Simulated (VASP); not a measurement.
# Si (P3m1) in VASP: notebook

Si is run at these levels: LDA; tasks: single point.

Program: VASP 6.6.1. These are calculated values, not measurements. Logs are shortened: lines on timing, memory, paths and dates and some standing lists are left out, and cuts for length are marked.

### 1 The cell of the first run

The structure is trigonal, space group P3m1 (No. 156). The conventional cell has a = 3.802 Å, b = 3.802 Å, c = 6.289 Å, α = 90.00°, β = 90.00°, γ = 120.00°. Si (site symmetry 3m) has 4 Si at 2.24 to 2.71 Å within 3.0 Å. Si (site symmetry 3m) has 4 Si at 2.33 to 2.35 Å within 3.1 Å. Within 3.1 Å of Si (site symmetry 3m) lie 4 Si at 2.33 to 2.71 Å. Si (site symmetry 3m) has 4 Si at 2.24 to 2.35 Å within 3.0 Å.

### 2 Single point, LDA (atom 1 (Si) moved -0.360 Å along Cartesian [0 0 1])

File INCAR:

```
PREC = Accurate
ENCUT = 520
EDIFF = 1E-6
ISMEAR = 0
SIGMA = 0.03
LREAL = False
LASPH = True
NELM = 80
ALGO = Normal
ISIF = 2
LWAVE = False
LCHARG = True
GGA = CA
LELF = True
LVHAR = True
NBANDS = 16
```

File KPOINTS:

```
regular mesh
0
Gamma
  12 12 6
```

File POSCAR:

```
Si
1.0
    3.8019754738      0.0000000000      0.0000000000
   -1.9009877369      3.2926073448      0.0000000000
    0.0000000000      0.0000000000      6.2891202194
Si
4
Direct
    0.3333333333      0.6666666667      0.0057915819
    0.6666666667      0.3333333333      0.5630332926
    0.3333333333      0.6666666667      0.4369667074
    0.6666666667      0.3333333333      0.9369667074
```

Potentials or basis: VASP PAW LDA potentials, release 64 (Si).

The run is started by

```bash
cat potpaw_LDA.64/Si/POTCAR > POTCAR
mpirun -np 1 vasp_std > vasp.out
```

OUTCAR:

```text
PREC = Accurate
   ENCUT = 520
   EDIFF = 1E-6
   ISMEAR = 0
   LREAL = False
   LASPH = True
   NELM = 80
   ISIF = 2
   GGA = CA

 ion  position               nearest neighbor table
   1  0.333  0.667  0.006-   4 2.24   4 2.24   4 2.24   3 2.71
   2  0.667  0.333  0.563-   3 2.33   3 2.33   3 2.33   4 2.35
   3  0.333  0.667  0.437-   2 2.33   2 2.33   2 2.33   1 2.71
   4  0.667  0.333  0.937-   1 2.24   1 2.24   1 2.24   2 2.35

  LATTYP: Found a hexagonal cell.
 ALAT       =     3.8019754738
 C/A-ratio  =     1.6541716965

  Lattice vectors:

 A1 = (   3.8019754738,   0.0000000000,   0.0000000000)
 A2 = (  -1.9009877369,   3.2926073448,   0.0000000000)
 A3 = (   0.0000000000,   0.0000000000,   6.2891202194)

Analysis of symmetry for initial positions (statically):
=====================================================================
 Subroutine PRICEL returns:
 Original cell was already a primitive cell.

 Routine SETGRP: Setting up the symmetry group for a
 hexagonal supercell.

 Subroutine GETGRP returns: Found  6 space group operations
 (whereof  6 operations were pure point group operations)
 out of a pool of 24 trial point group operations.

The static configuration has the point symmetry C_3v.

Analysis of symmetry for dynamics (positions and initial velocities):
=====================================================================
 Subroutine PRICEL returns:
 Original cell was already a primitive cell.

 Routine SETGRP: Setting up the symmetry group for a
 hexagonal supercell.

 Subroutine GETGRP returns: Found  6 space group operations
 (whereof  6 operations were pure point group operations)
 out of a pool of 24 trial point group operations.

The dynamic configuration has the point symmetry C_3v.

 Subroutine INISYM returns: Found  6 space group operations
 (whereof  6 operations are pure point group operations),
 and found     1 'primitive' translations

----------------------------------------------------------------------------------------

                                     Primitive cell

  volume of cell :      78.7298

  direct lattice vectors                    reciprocal lattice vectors
     3.801975474  0.000000000  0.000000000     0.263021160  0.151855338  0.000000000
    -1.900987737  3.292607345  0.000000000     0.000000000  0.303710675  0.000000000
     0.000000000  0.000000000  6.289120219     0.000000000  0.000000000  0.159004752

  length of vectors
     3.801975474  3.801975474  6.289120219     0.303710675  0.303710675  0.159004752

  position of ions in fractional coordinates (direct lattice)
     0.333333333  0.666666667  0.005791582
     0.666666667  0.333333333  0.563033293
     0.333333333  0.666666667  0.436966707
     0.666666667  0.333333333  0.936966707

  ion indices of the primitive-cell ions
   primitive index   ion index
                 1           1
                 2           2
                 3           3
                 4           4

----------------------------------------------------------------------------------------

 KPOINTS: regular mesh

Automatic generation of k-mesh.
 Grid dimensions read from file:
 generate k-points for:   12   12    6

 Generating k-lattice:

  Cartesian coordinates                     Fractional coordinates (reciprocal lattice)
     0.021918430  0.012654611  0.000000000     0.083333333  0.000000000  0.000000000
     0.000000000  0.025309223  0.000000000     0.000000000  0.083333333  0.000000000
     0.000000000  0.000000000  0.026500792     0.000000000  0.000000000  0.166666667

  Length of vectors
     0.025309223  0.025309223  0.026500792

  Shift w.r.t. Gamma in fractional coordinates (k-lattice)
     0.000000000  0.000000000  0.000000000

 Subroutine IBZKPT returns following result:
 ===========================================

 Found    100 irreducible k-points:

 Following reciprocal coordinates:
            Coordinates               Weight
  0.000000  0.000000  0.000000      1.000000
  0.083333  0.000000  0.000000      6.000000
  0.166667 -0.000000  0.000000      6.000000
  0.250000  0.000000  0.000000      6.000000
  0.333333  0.000000  0.000000      6.000000
  0.416667  0.000000  0.000000      6.000000
[... 16 lines left out ...]
  0.166667 -0.000000  0.166667      6.000000
  0.000000  0.166667  0.166667      6.000000
 [... further k-points ...]
   k-points           NKPTS =    100   k-points in BZ     NKDIM =    100   number of bands    NBANDS=     16
   number of dos      NEDOS =    301   number of ions     NIONS =      4
   total plane-waves  NPLWV =  37632
   dimension x,y,z NGX =    28 NGY =   28 NGZ =   48
   dimension x,y,z NGXF=    56 NGYF=   56 NGZF=   96
   ions per type =               4
   NGX,Y,Z   is equivalent  to a cutoff of  12.24, 12.24, 12.69 a.u.
   NGXF,Y,Z  is equivalent  to a cutoff of  24.49, 24.49, 25.38 a.u.
 SYSTEM =  unknown system
   PREC   = accura    normal or accurate (medium, high low for compatibility)
   ISTART =      0    job   : 0-new  1-cont  2-samecut
   ICHARG =      2    charge: 1-file 2-atom 10-const
   ISPIN  =      1    spin polarized calculation?
   LNONCOLLINEAR =      F non collinear calculations
   LSORBIT =      F    spin-orbit coupling
   LASPH  =      T    aspherical Exc in radial PAW
   ENCUT  =  520.0 eV  38.22 Ry    6.18 a.u.   7.07  7.07 11.69*2*pi/ulx,y,z
   NELM   =     80;   NELMIN=  2; NELMDL= -5     # of ELM steps
   EDIFF  = 0.1E-05   stopping-criterion for ELM
   LREAL  =      F    real-space projection
   EDIFFG = 0.1E-04   stopping-criterion for IOM
   NSW    =      0    number of steps for IOM
   IBRION =     -1    ionic relax: 0-MD 1-quasi-New 2-CG
   NFREE  =      0    steps in history (QN), initial steepest desc. (CG)
   ISIF   =      2    stress and relaxation
   ISYM   =      2    0-nonsym 1-usesym 2-fastsym
   POTIM  = 0.5000    time-step for ionic-motion
   TEBEG  =    0.0;   TEEND  =   0.0 temperature during run
   PSTRESS=    0.0 pullay stress
   NELECT =      16.0000    total number of electrons
   NUPDOWN=      -1.0000    fix difference up-down
   EMIN   =  10.00;   EMAX   =-10.00  energy-range for DOS
   EFERMI =   0.00;   METHOD = LEGACY
   ISMEAR =     0;   SIGMA  =   0.03  broadening in eV -4-tet -1-fermi 0-gaus
   EFERMI_NEDOS =   21; number of points for ismear=-14 and -15
   IALGO  =     38    algorithm
   IMIX   =      4    mixing-type and parameters
     AMIX     =   0.40;   BMIX     =  1.00
     AMIX_MAG =   1.60;   BMIX_MAG =  1.00
  volume/ion in A,a.u.               =      19.68       132.82
  Fermi-wavevector in a.u.,A,eV,Ry     =   0.962502  1.818866 12.604582  0.926411
  Thomas-Fermi vector in A             =   2.091967
   LORBIT       =      0    0 simple, 1 ext, 2 COOP (PROOUT), +10 PAW based schemes
   GGA     = CA    functional components
   LHFCALC =     F    Hartree Fock is set to
   AEXX    =    0.0000 exact exchange contribution
   IVDW    =     0    specifies the selected vdW correction
   LEPSILON=     F    determine dielectric tensor
   LRPA    =     F    only Hartree local field effects (RPA)
 non-spin polarized calculation
 Gauss-broadening in eV      SIGMA  =   0.03
  energy-cutoff  :      520.00
  volume of cell :       78.73
 maximum number of plane-waves:      2138
   NGX = 15   NGY = 15   NGZ = 23

 number of electron      15.9999999 magnetization

 Free energy of the ion-electron system (eV)
  ---------------------------------------------------
  ext. energy  EPLUGINS =         0.00000000
  ---------------------------------------------------
  free energy    TOTEN  =       -23.14182860 eV

  energy without entropy =      -23.14169848  energy(sigma->0) =      -23.14176354

 E-fermi :   6.2209     XC(G=0):  -9.6636

 val. band max:        6.2096029375   @ k =   0.4167   0.0000   0.0000
 cond. band min:       6.2824844072   @ k =   0.4167   0.0000   0.1667
 fundamental gap:      0.0728814697
 Fermi energy:         6.2208730030

 k-point     1 :       0.0000    0.0000    0.0000
  band No.  band energies     occupation
      1      -6.3624      2.00000
      2      -4.0080      2.00000
      3      -0.5570      2.00000
      4       4.1711      2.00000
      5       4.1711      2.00000
      6       5.9776      2.00000
[... 8 lines left out ...]
     15      10.0929      0.00000
     16      12.3402      0.00000

 k-point     2 :       0.0833    0.0000    0.0000
  band No.  band energies     occupation
      1      -6.2790      2.00000
      2      -3.9243      2.00000
      3      -0.5017      2.00000
      4       3.4743      2.00000
      5       4.0078      2.00000
      6       5.3525      2.00000
[... 8 lines left out ...]
     15      10.4820      0.00000
     16      11.6890      0.00000

 k-point     3 :       0.1667   -0.0000    0.0000
  band No.  band energies     occupation
      1      -6.0307      2.00000
      2      -3.6749      2.00000
      3      -0.3676      2.00000
      4       2.2613      2.00000
      5       3.6407      2.00000
      6       4.1440      2.00000
[... 8 lines left out ...]
     15      11.0347      0.00000
     16      11.8911      0.00000

 k-point     4 :       0.2500    0.0000    0.0000
  band No.  band energies     occupation
      1      -5.6245      2.00000
      2      -3.2665      2.00000
      3      -0.3628      2.00000
      4       1.2618      2.00000
      5       2.8475      2.00000
      6       3.2496      2.00000
[... 8 lines left out ...]
     15      11.5730      0.00000
     16      12.7067      0.00000

 k-point     5 :       0.3333    0.0000    0.0000
  band No.  band energies     occupation
      1      -5.0795      2.00000
      2      -2.7163      2.00000
      3      -0.9953      2.00000
      4       1.0309      2.00000
      5       1.6953      2.00000
      6       2.9319      2.00000
[... 8 lines left out ...]
     15      12.6210      0.00000
     16      12.7230      0.00000

 k-point     6 :       0.4167    0.0000    0.0000
  band No.  band energies     occupation
      1      -4.4605      2.00000
      2      -2.0914      2.00000
      3      -1.8965      2.00000
      4       0.4402      2.00000
      5       1.5972      2.00000
      6       2.7301      2.00000
[... 8 lines left out ...]
     15      12.9012      0.00000
     16      13.6802      0.00000
[... 267 lines left out ...]
 k-point    21 :       0.0833    0.0000    0.1667
  band No.  band energies     occupation
      1      -6.2109      2.00000
      2      -4.1611      2.00000
      3      -0.0782      2.00000
      4       3.5206      2.00000
      5       4.0481      2.00000
      6       5.1274      2.00000
[... 8 lines left out ...]
     15      10.5020      0.00000
     16      12.0954      0.00000

 k-point    22 :       0.0000    0.0833    0.1667
  band No.  band energies     occupation
      1      -6.2109      2.00000
      2      -4.1611      2.00000
      3      -0.0783      2.00000
      4       3.5225      2.00000
      5       4.0473      2.00000
      6       5.1163      2.00000
[... 8 lines left out ...]
     15      10.5961      0.00000
     16      12.1179      0.00000

 k-point    23 :       0.1667   -0.0000    0.1667
  band No.  band energies     occupation
      1      -5.9628      2.00000
      2      -3.9131      2.00000
      3       0.0400      2.00000
      4       2.3255      2.00000
      5       3.6832      2.00000
      6       3.9392      2.00000
[... 8 lines left out ...]
     15      11.2151      0.00000
     16      12.0246      0.00000

 k-point    24 :       0.0000    0.1667    0.1667
  band No.  band energies     occupation
      1      -5.9628      2.00000
      2      -3.9131      2.00000
      3       0.0395      2.00000
      4       2.3319      2.00000
      5       3.6824      2.00000
      6       3.9233      2.00000
[... 8 lines left out ...]
     15      11.6212      0.00000
     16      11.7457      0.00000

 [... further k-points ...]

------------------------ aborting loop because EDIFF is reached ----------------------------------------

  FORCE on cell =-STRESS in cart. coord.  units (eV):
  Direction    XX          YY          ZZ          XY          YZ          ZX
  --------------------------------------------------------------------------------------
  -------------------------------------------------------------------------------------
  Total        2.2714792      2.2714792     -1.7618064      0.0000000      0.0000000      0.0000000
  in kB       46.2253480     46.2253480    -35.8533403      0.0000000      0.0000000      0.0000000
  external PRESSURE =      18.8657852 kB  Pullay stress =       0.0000000 kB

 VOLUME and BASIS-vectors are now :
 -----------------------------------------------------------------------------
  energy-cutoff  :      520.00
  volume of cell :       78.73
      direct lattice vectors                 reciprocal lattice vectors
     3.801975474  0.000000000  0.000000000     0.263021160  0.151855338  0.000000000
    -1.900987737  3.292607345  0.000000000     0.000000000  0.303710675  0.000000000
     0.000000000  0.000000000  6.289120219     0.000000000  0.000000000  0.159004752

 POSITION                                       TOTAL-FORCE (eV/Angst)
 -----------------------------------------------------------------------------------
     -0.00000      2.19507      0.03642        -0.000000     -0.000000      2.892512
      1.90099      1.09754      3.54098        -0.000000     -0.000000     -0.575862
     -0.00000      2.19507      2.74814        -0.000000      0.000000     -1.223637
      1.90099      1.09754      5.89270         0.000000     -0.000000     -1.093013
 -----------------------------------------------------------------------------------
    total drift:                               -0.000000      0.000000      0.000082

  FREE ENERGIE OF THE ION-ELECTRON SYSTEM (eV)
  ---------------------------------------------------
  free  energy   TOTEN  =       -23.1418285998 eV

  energy  without entropy=      -23.1416984799  energy(sigma->0) =      -23.14176354
```

Run time: 2.6 min. Hardware: 1 thread of AMD EPYC 7R13, shared host; peak memory 0.18 GiB.

Results:

| Property | Result |
| --- | --- |
| Free energy | -23.1418 eV |
| Pressure | 1.9 GPa |
| Largest force | 2.893 eV/Å |
| Band gap on the k mesh | zero (band 8 reaches 6.56 eV, above the bottom of band 9 at 6.11 eV) |

Forces in eV/Å, atoms in the order of the input:
```
Si   0.000  0.000  2.893
Si   0.000  0.000 -0.576
Si   0.000  0.000 -1.224
Si   0.000  0.000 -1.093
```

Caveat: the cell differs from its parent crystal (atom 1 (Si) moved -0.360 Å along Cartesian [0 0 1]); forces of over 1 eV/Å act on the atoms, so gaps and moduli don't describe the material at rest.

[end of part 1 of 2]
